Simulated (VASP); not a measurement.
# GaPt (P2_13) in VASP: single point with r2SCAN

Aim: the single point of GaPt with r2SCAN.

Everything below comes from runs of VASP 6.6.1. Logs are shortened: lines on timing, memory, paths and dates and some standing lists are left out, and cuts for length are marked.

**1. The cell of the first run**

It takes space group P2_13 (No. 198, cubic). Conventional cell: a = 4.869 Å, b = 4.869 Å, c = 4.869 Å, α = 90.00°, β = 90.00°, γ = 90.00°. Within 3.4 Å of Ga (site symmetry 3) lie 7 Pt at 2.58 to 2.64 Å and 6 Ga at 3.01 Å. Within 3.4 Å of Pt (site symmetry 3) lie 7 Ga at 2.58 to 2.64 Å and 6 Pt at 3.00 Å.

**2. Single point, r2SCAN (14.43 Å³/atom)**

The input, POSCAR:

```
GaPt
1.0
    4.8694357367      0.0000000000      0.0000000000
    0.0000000000      4.8694357367      0.0000000000
    0.0000000000      0.0000000000      4.8694357367
Ga Pt
4 4
Direct
    0.0934425597      0.0934425597      0.0934425597
    0.4065574403      0.9065574403      0.5934425597
    0.9065574403      0.5934425597      0.4065574403
    0.5934425597      0.4065574403      0.9065574403
    0.4000726823      0.4000726823      0.4000726823
    0.0999273177      0.5999273177      0.9000726823
    0.5999273177      0.9000726823      0.0999273177
    0.9000726823      0.0999273177      0.5999273177
```

The input, INCAR.step1:

```
  PREC = Accurate
  ENCUT = 520
  ISMEAR = 0
  SIGMA = 0.1
  LREAL = F
  LASPH = T
  NELM = 100
  NBANDS = 56
  GGA = PE
  ALGO = Normal
  EDIFF = 1E-4
  LWAVE = T
  LCHARG = F
```

The input, INCAR.step2:

```
  PREC = Accurate
  ENCUT = 520
  EDIFF = 1E-6
  ISMEAR = 0
  SIGMA = 0.1
  LREAL = F
  LASPH = T
  NELM = 100
  ALGO = Normal
  ISIF = 2
  LWAVE = F
  LCHARG = F
  METAGGA = R2SCAN
  LMIXTAU = T
  NBANDS = 56
  ISTART = 1
```

The input, KPOINTS:

```
regular mesh
0
Gamma
  8 8 8
```

Potentials or basis: VASP PAW PBE potentials, release 64 (Ga_d, Pt).

Run with:

```bash
$ cat potpaw_PBE.64/Ga_d/POTCAR potpaw_PBE.64/Pt/POTCAR > POTCAR
$ cp INCAR.step1 INCAR
$ mpirun -np 1 vasp_std > vasp.out
$ cp INCAR.step2 INCAR
$ mpirun -np 1 vasp_std > vasp.out
```

OUTCAR:

```text
PREC = Accurate
   ENCUT = 520
   EDIFF = 1E-6
   ISMEAR = 0
   LREAL = F
   LASPH = T
   NELM = 100
   ISIF = 2
   METAGGA = R2SCAN
   ISTART = 1

 ion  position               nearest neighbor table
   1  0.093  0.093  0.093-   6 2.58   7 2.58   8 2.58   5 2.59   6 2.64   8 2.64   7 2.64
   2  0.407  0.907  0.593-   5 2.58   7 2.58   8 2.58   6 2.59   7 2.64   5 2.64   8 2.64
   3  0.907  0.593  0.407-   5 2.58   6 2.58   8 2.58   7 2.59   8 2.64   6 2.64   5 2.64
   4  0.593  0.407  0.907-   5 2.58   6 2.58   7 2.58   8 2.59   6 2.64   5 2.64   7 2.64
   5  0.400  0.400  0.400-   2 2.58   3 2.58   4 2.58   1 2.59   2 2.64   4 2.64   3 2.64   6 3.00
                             7 3.00   8 3.00   6 3.00   7 3.00   8 3.00
   6  0.100  0.600  0.900-   1 2.58   3 2.58   4 2.58   2 2.59   3 2.64   1 2.64   4 2.64   8 3.00
                             5 3.00   5 3.00   8 3.00   7 3.00   7 3.00
   7  0.600  0.900  0.100-   1 2.58   2 2.58   4 2.58   3 2.59   4 2.64   2 2.64   1 2.64   8 3.00
                             5 3.00   8 3.00   5 3.00   6 3.00   6 3.00
   8  0.900  0.100  0.600-   1 2.58   2 2.58   3 2.58   4 2.59   2 2.64   1 2.64   3 2.64   7 3.00
                             5 3.00   7 3.00   6 3.00   6 3.00   5 3.00

  LATTYP: Found a simple cubic cell.
 ALAT       =     4.8694357367

  Lattice vectors:

 A1 = (   4.8694357367,   0.0000000000,   0.0000000000)
 A2 = (   0.0000000000,   4.8694357367,   0.0000000000)
 A3 = (   0.0000000000,   0.0000000000,   4.8694357367)

Analysis of symmetry for initial positions (statically):
=====================================================================
 Subroutine PRICEL returns:
 Original cell was already a primitive cell.

 Routine SETGRP: Setting up the symmetry group for a
 simple cubic supercell.

 Subroutine GETGRP returns: Found 12 space group operations
 (whereof  3 operations were pure point group operations)
 out of a pool of 48 trial point group operations.

The static configuration has the point symmetry C_3 .
 The point group associated with its full space group is T   .

Analysis of symmetry for dynamics (positions and initial velocities):
=====================================================================
 Subroutine PRICEL returns:
 Original cell was already a primitive cell.

 Routine SETGRP: Setting up the symmetry group for a
 simple cubic supercell.

 Subroutine GETGRP returns: Found 12 space group operations
 (whereof  3 operations were pure point group operations)
 out of a pool of 48 trial point group operations.

The dynamic configuration has the point symmetry C_3 .
 The point group associated with its full space group is T   .

 Subroutine INISYM returns: Found 12 space group operations
 (whereof  3 operations are pure point group operations),
 and found     1 'primitive' translations

----------------------------------------------------------------------------------------

                                     Primitive cell

  volume of cell :     115.4612

  direct lattice vectors                    reciprocal lattice vectors
     4.869435737  0.000000000  0.000000000     0.205362603  0.000000000  0.000000000
     0.000000000  4.869435737  0.000000000     0.000000000  0.205362603  0.000000000
     0.000000000  0.000000000  4.869435737     0.000000000  0.000000000  0.205362603

  length of vectors
     4.869435737  4.869435737  4.869435737     0.205362603  0.205362603  0.205362603

  position of ions in fractional coordinates (direct lattice)
     0.093442560  0.093442560  0.093442560
     0.406557440  0.906557440  0.593442560
     0.906557440  0.593442560  0.406557440
     0.593442560  0.406557440  0.906557440
     0.400072682  0.400072682  0.400072682
     0.099927318  0.599927318  0.900072682
     0.599927318  0.900072682  0.099927318
     0.900072682  0.099927318  0.599927318

  ion indices of the primitive-cell ions
   primitive index   ion index
                 1           1
                 2           2
                 3           3
                 4           4
                 5           5
                 6           6
                 7           7
                 8           8

----------------------------------------------------------------------------------------

 KPOINTS: regular mesh

Automatic generation of k-mesh.
 Grid dimensions read from file:
 generate k-points for:    8    8    8

 Generating k-lattice:

  Cartesian coordinates                     Fractional coordinates (reciprocal lattice)
     0.025670325  0.000000000  0.000000000     0.125000000  0.000000000  0.000000000
     0.000000000  0.025670325  0.000000000     0.000000000  0.125000000  0.000000000
     0.000000000  0.000000000  0.025670325     0.000000000  0.000000000  0.125000000

  Length of vectors
     0.025670325  0.025670325  0.025670325

  Shift w.r.t. Gamma in fractional coordinates (k-lattice)
     0.000000000  0.000000000  0.000000000

 Subroutine IBZKPT returns following result:
 ===========================================

 Found     45 irreducible k-points:

 Following reciprocal coordinates:
            Coordinates               Weight
  0.000000  0.000000  0.000000      1.000000
  0.125000  0.000000  0.000000      6.000000
  0.250000  0.000000  0.000000      6.000000
  0.375000  0.000000  0.000000      6.000000
  0.500000  0.000000  0.000000      3.000000
  0.125000  0.125000  0.000000     12.000000
[... 16 lines left out ...]
  0.250000  0.125000  0.125000     24.000000
  0.375000  0.125000  0.125000     24.000000
 [... further k-points ...]
   k-points           NKPTS =     45   k-points in BZ     NKDIM =     45   number of bands    NBANDS=     56
   number of dos      NEDOS =    301   number of ions     NIONS =      8
   total plane-waves  NPLWV =  46656
   dimension x,y,z NGX =    36 NGY =   36 NGZ =   36
   dimension x,y,z NGXF=    72 NGYF=   72 NGZF=   72
   ions per type =               4   4
   NGX,Y,Z   is equivalent  to a cutoff of  12.29, 12.29, 12.29 a.u.
   NGXF,Y,Z  is equivalent  to a cutoff of  24.58, 24.58, 24.58 a.u.
 SYSTEM =  unknown system
   PREC   = accura    normal or accurate (medium, high low for compatibility)
   ISTART =      1    job   : 0-new  1-cont  2-samecut
   ICHARG =      0    charge: 1-file 2-atom 10-const
   ISPIN  =      1    spin polarized calculation?
   LNONCOLLINEAR =      F non collinear calculations
   LSORBIT =      F    spin-orbit coupling
   LASPH  =      T    aspherical Exc in radial PAW
   ENCUT  =  520.0 eV  38.22 Ry    6.18 a.u.   9.05  9.05  9.05*2*pi/ulx,y,z
   NELM   =    100;   NELMIN=  2; NELMDL=  0     # of ELM steps
   EDIFF  = 0.1E-05   stopping-criterion for ELM
   LREAL  =      F    real-space projection
   EDIFFG = 0.1E-04   stopping-criterion for IOM
   NSW    =      0    number of steps for IOM
   IBRION =     -1    ionic relax: 0-MD 1-quasi-New 2-CG
   NFREE  =      0    steps in history (QN), initial steepest desc. (CG)
   ISIF   =      2    stress and relaxation
   ISYM   =      2    0-nonsym 1-usesym 2-fastsym
   POTIM  = 0.5000    time-step for ionic-motion
   TEBEG  =    0.0;   TEEND  =   0.0 temperature during run
   PSTRESS=    0.0 pullay stress
   NELECT =      92.0000    total number of electrons
   NUPDOWN=      -1.0000    fix difference up-down
   EMIN   =  10.00;   EMAX   =-10.00  energy-range for DOS
   EFERMI =   0.00;   METHOD = LEGACY
   ISMEAR =     0;   SIGMA  =   0.10  broadening in eV -4-tet -1-fermi 0-gaus
   EFERMI_NEDOS =   21; number of points for ismear=-14 and -15
   IALGO  =     38    algorithm
   IMIX   =      4    mixing-type and parameters
     AMIX     =   0.40;   BMIX     =  1.00
     AMIX_MAG =   1.60;   BMIX_MAG =  1.00
  volume/ion in A,a.u.               =      14.43        97.40
  Fermi-wavevector in a.u.,A,eV,Ry     =   1.517722  2.868078 31.340735  2.303479
  Thomas-Fermi vector in A             =   2.626939
   LORBIT       =      0    0 simple, 1 ext, 2 COOP (PROOUT), +10 PAW based schemes
   METAGGA = R2SCAN    functional components
   LHFCALC =     F    Hartree Fock is set to
   AEXX    =    0.0000 exact exchange contribution
   IVDW    =     0    specifies the selected vdW correction
   LEPSILON=     F    determine dielectric tensor
   LRPA    =     F    only Hartree local field effects (RPA)
 non-spin polarized calculation
 Gauss-broadening in eV      SIGMA  =   0.10
  energy-cutoff  :      520.00
  volume of cell :      115.46
 maximum number of plane-waves:      3136
   NGX = 19   NGY = 19   NGZ = 19

 number of electron      91.9999986 magnetization

 Free energy of the ion-electron system (eV)
  ---------------------------------------------------
  ext. energy  EPLUGINS =         0.00000000
  ---------------------------------------------------
  free energy    TOTEN  =      -257.12946466 eV

  energy without entropy =     -257.12062614  energy(sigma->0) =     -257.12504540

 E-fermi :   9.9872     XC(G=0): -14.3780

 val. band max:        9.9502780538   @ k =   0.3750   0.3750   0.0000
 cond. band min:      10.0006337647   @ k =   0.1250   0.1250   0.1250
 fundamental gap:      0.0503557110
 Fermi energy:         9.9871716536

 k-point     1 :       0.0000    0.0000    0.0000
  band No.  band energies     occupation
      1      -5.6487      2.00000
      2      -5.6487      2.00000
      3      -5.6487      2.00000
      4      -5.6305      2.00000
      5      -5.6305      2.00000
      6      -5.6305      2.00000
[... 48 lines left out ...]
     55      15.2911      0.00000
     56      15.2911      0.00000

 k-point     2 :       0.1250    0.0000    0.0000
  band No.  band energies     occupation
      1      -5.6575      2.00000
      2      -5.6539      2.00000
      3      -5.6436      2.00000
      4      -5.6330      2.00000
      5      -5.6320      2.00000
      6      -5.6188      2.00000
[... 48 lines left out ...]
     55      15.5699      0.00000
     56      16.1250      0.00000
[... 1237 lines left out ...]
     55      15.8651      0.00000
     56      16.4901      0.00000

 k-point    24 :       0.3750    0.1250    0.1250
  band No.  band energies     occupation
      1      -5.6768      2.00000
      2      -5.6659      2.00000
      3      -5.6519      2.00000
      4      -5.6333      2.00000
      5      -5.6111      2.00000
      6      -5.5932      2.00000
[... 48 lines left out ...]
     55      15.9909      0.00000
     56      16.9731      0.00000

 [... further k-points ...]
[... 5 lines left out ...]
  --------------------------------------------------------------------------------------
  -------------------------------------------------------------------------------------
  Total        4.8879697      4.8879697      4.8879697     -0.0000000     -0.0000000      0.0000000
  in kB       67.8270876     67.8270876     67.8270876     -0.0000000     -0.0000000      0.0000000
  external PRESSURE =      67.8270876 kB  Pullay stress =       0.0000000 kB

 VOLUME and BASIS-vectors are now :
 -----------------------------------------------------------------------------
  energy-cutoff  :      520.00
  volume of cell :      115.46
      direct lattice vectors                 reciprocal lattice vectors
     4.869435737  0.000000000  0.000000000     0.205362603  0.000000000  0.000000000
     0.000000000  4.869435737  0.000000000     0.000000000  0.205362603  0.000000000
     0.000000000  0.000000000  4.869435737     0.000000000  0.000000000  0.205362603

 POSITION                                       TOTAL-FORCE (eV/Angst)
 -----------------------------------------------------------------------------------
      0.45501      0.45501      0.45501        -0.006091     -0.006091     -0.006091
      1.97971      4.41442      2.88973         0.006091      0.006091     -0.006091
      4.41442      2.88973      1.97971         0.006091     -0.006091      0.006091
      2.88973      1.97971      4.41442        -0.006091      0.006091      0.006091
      1.94813      1.94813      1.94813         0.004488      0.004488      0.004488
      0.48659      2.92131      4.38285        -0.004488     -0.004488      0.004488
      2.92131      4.38285      0.48659        -0.004488      0.004488     -0.004488
      4.38285      0.48659      2.92131         0.004488     -0.004488     -0.004488
 -----------------------------------------------------------------------------------
    total drift:                                0.000001      0.000000      0.000000

  FREE ENERGIE OF THE ION-ELECTRON SYSTEM (eV)
  ---------------------------------------------------
  free  energy   TOTEN  =      -257.1294646631 eV

  energy  without entropy=     -257.1206261365  energy(sigma->0) =     -257.12504540
```

It took 6 min on 1 thread of Intel Xeon 6975P-C (Granite Rapids), shared host; peak memory 0.36 GiB.

What came out:

* Free energy: -257.1295 eV
* Pressure: 6.8 GPa
* Largest force: 0.011 eV/Å
* Band gap on the k mesh: zero (bands 46 and 47 overlap by 1.27 eV)

Forces in eV/Å, atoms in the order of the input:
```
Ga  -0.006 -0.006 -0.006
Ga   0.006  0.006 -0.006
Ga   0.006 -0.006  0.006
Ga  -0.006  0.006  0.006
Pt   0.004  0.004  0.004
Pt  -0.004 -0.004  0.004
Pt  -0.004  0.004 -0.004
Pt   0.004 -0.004 -0.004
```

Levels at points of the mesh, in eV from the Fermi level:
| k point | band 43 | band 44 | band 45 | band 46 | band 47 | band 48 | band 49 | band 50 |
| --- | --- | --- | --- | --- | --- | --- | --- | --- |
| (0.00, 0.00, 0.00) | -1.61 | -1.61 | -0.19 | -0.19 | -0.19 | 3.64 | 3.64 | 3.64 |
| (0.50, 0.00, 0.00) | -1.59 | -1.59 | -0.68 | -0.68 | 1.45 | 1.45 | 2.26 | 2.26 |
| (0.50, 0.50, 0.00) | -2.23 | -2.23 | 0.36 | 0.36 | 0.97 | 0.97 | 2.88 | 2.88 |
| (0.50, 0.50, 0.50) | -2.47 | -2.47 | -0.91 | -0.91 | -0.91 | -0.91 | 6.18 | 6.18 |

Caveat: the cell stands under pressure; the PAW data sets were made with another functional, which shifts forces and pressure a little; spin-orbit coupling is left out, which moves the levels of the heavy elements.

The gap in the log of VASP goes by the Fermi energy; the results here count the filled bands.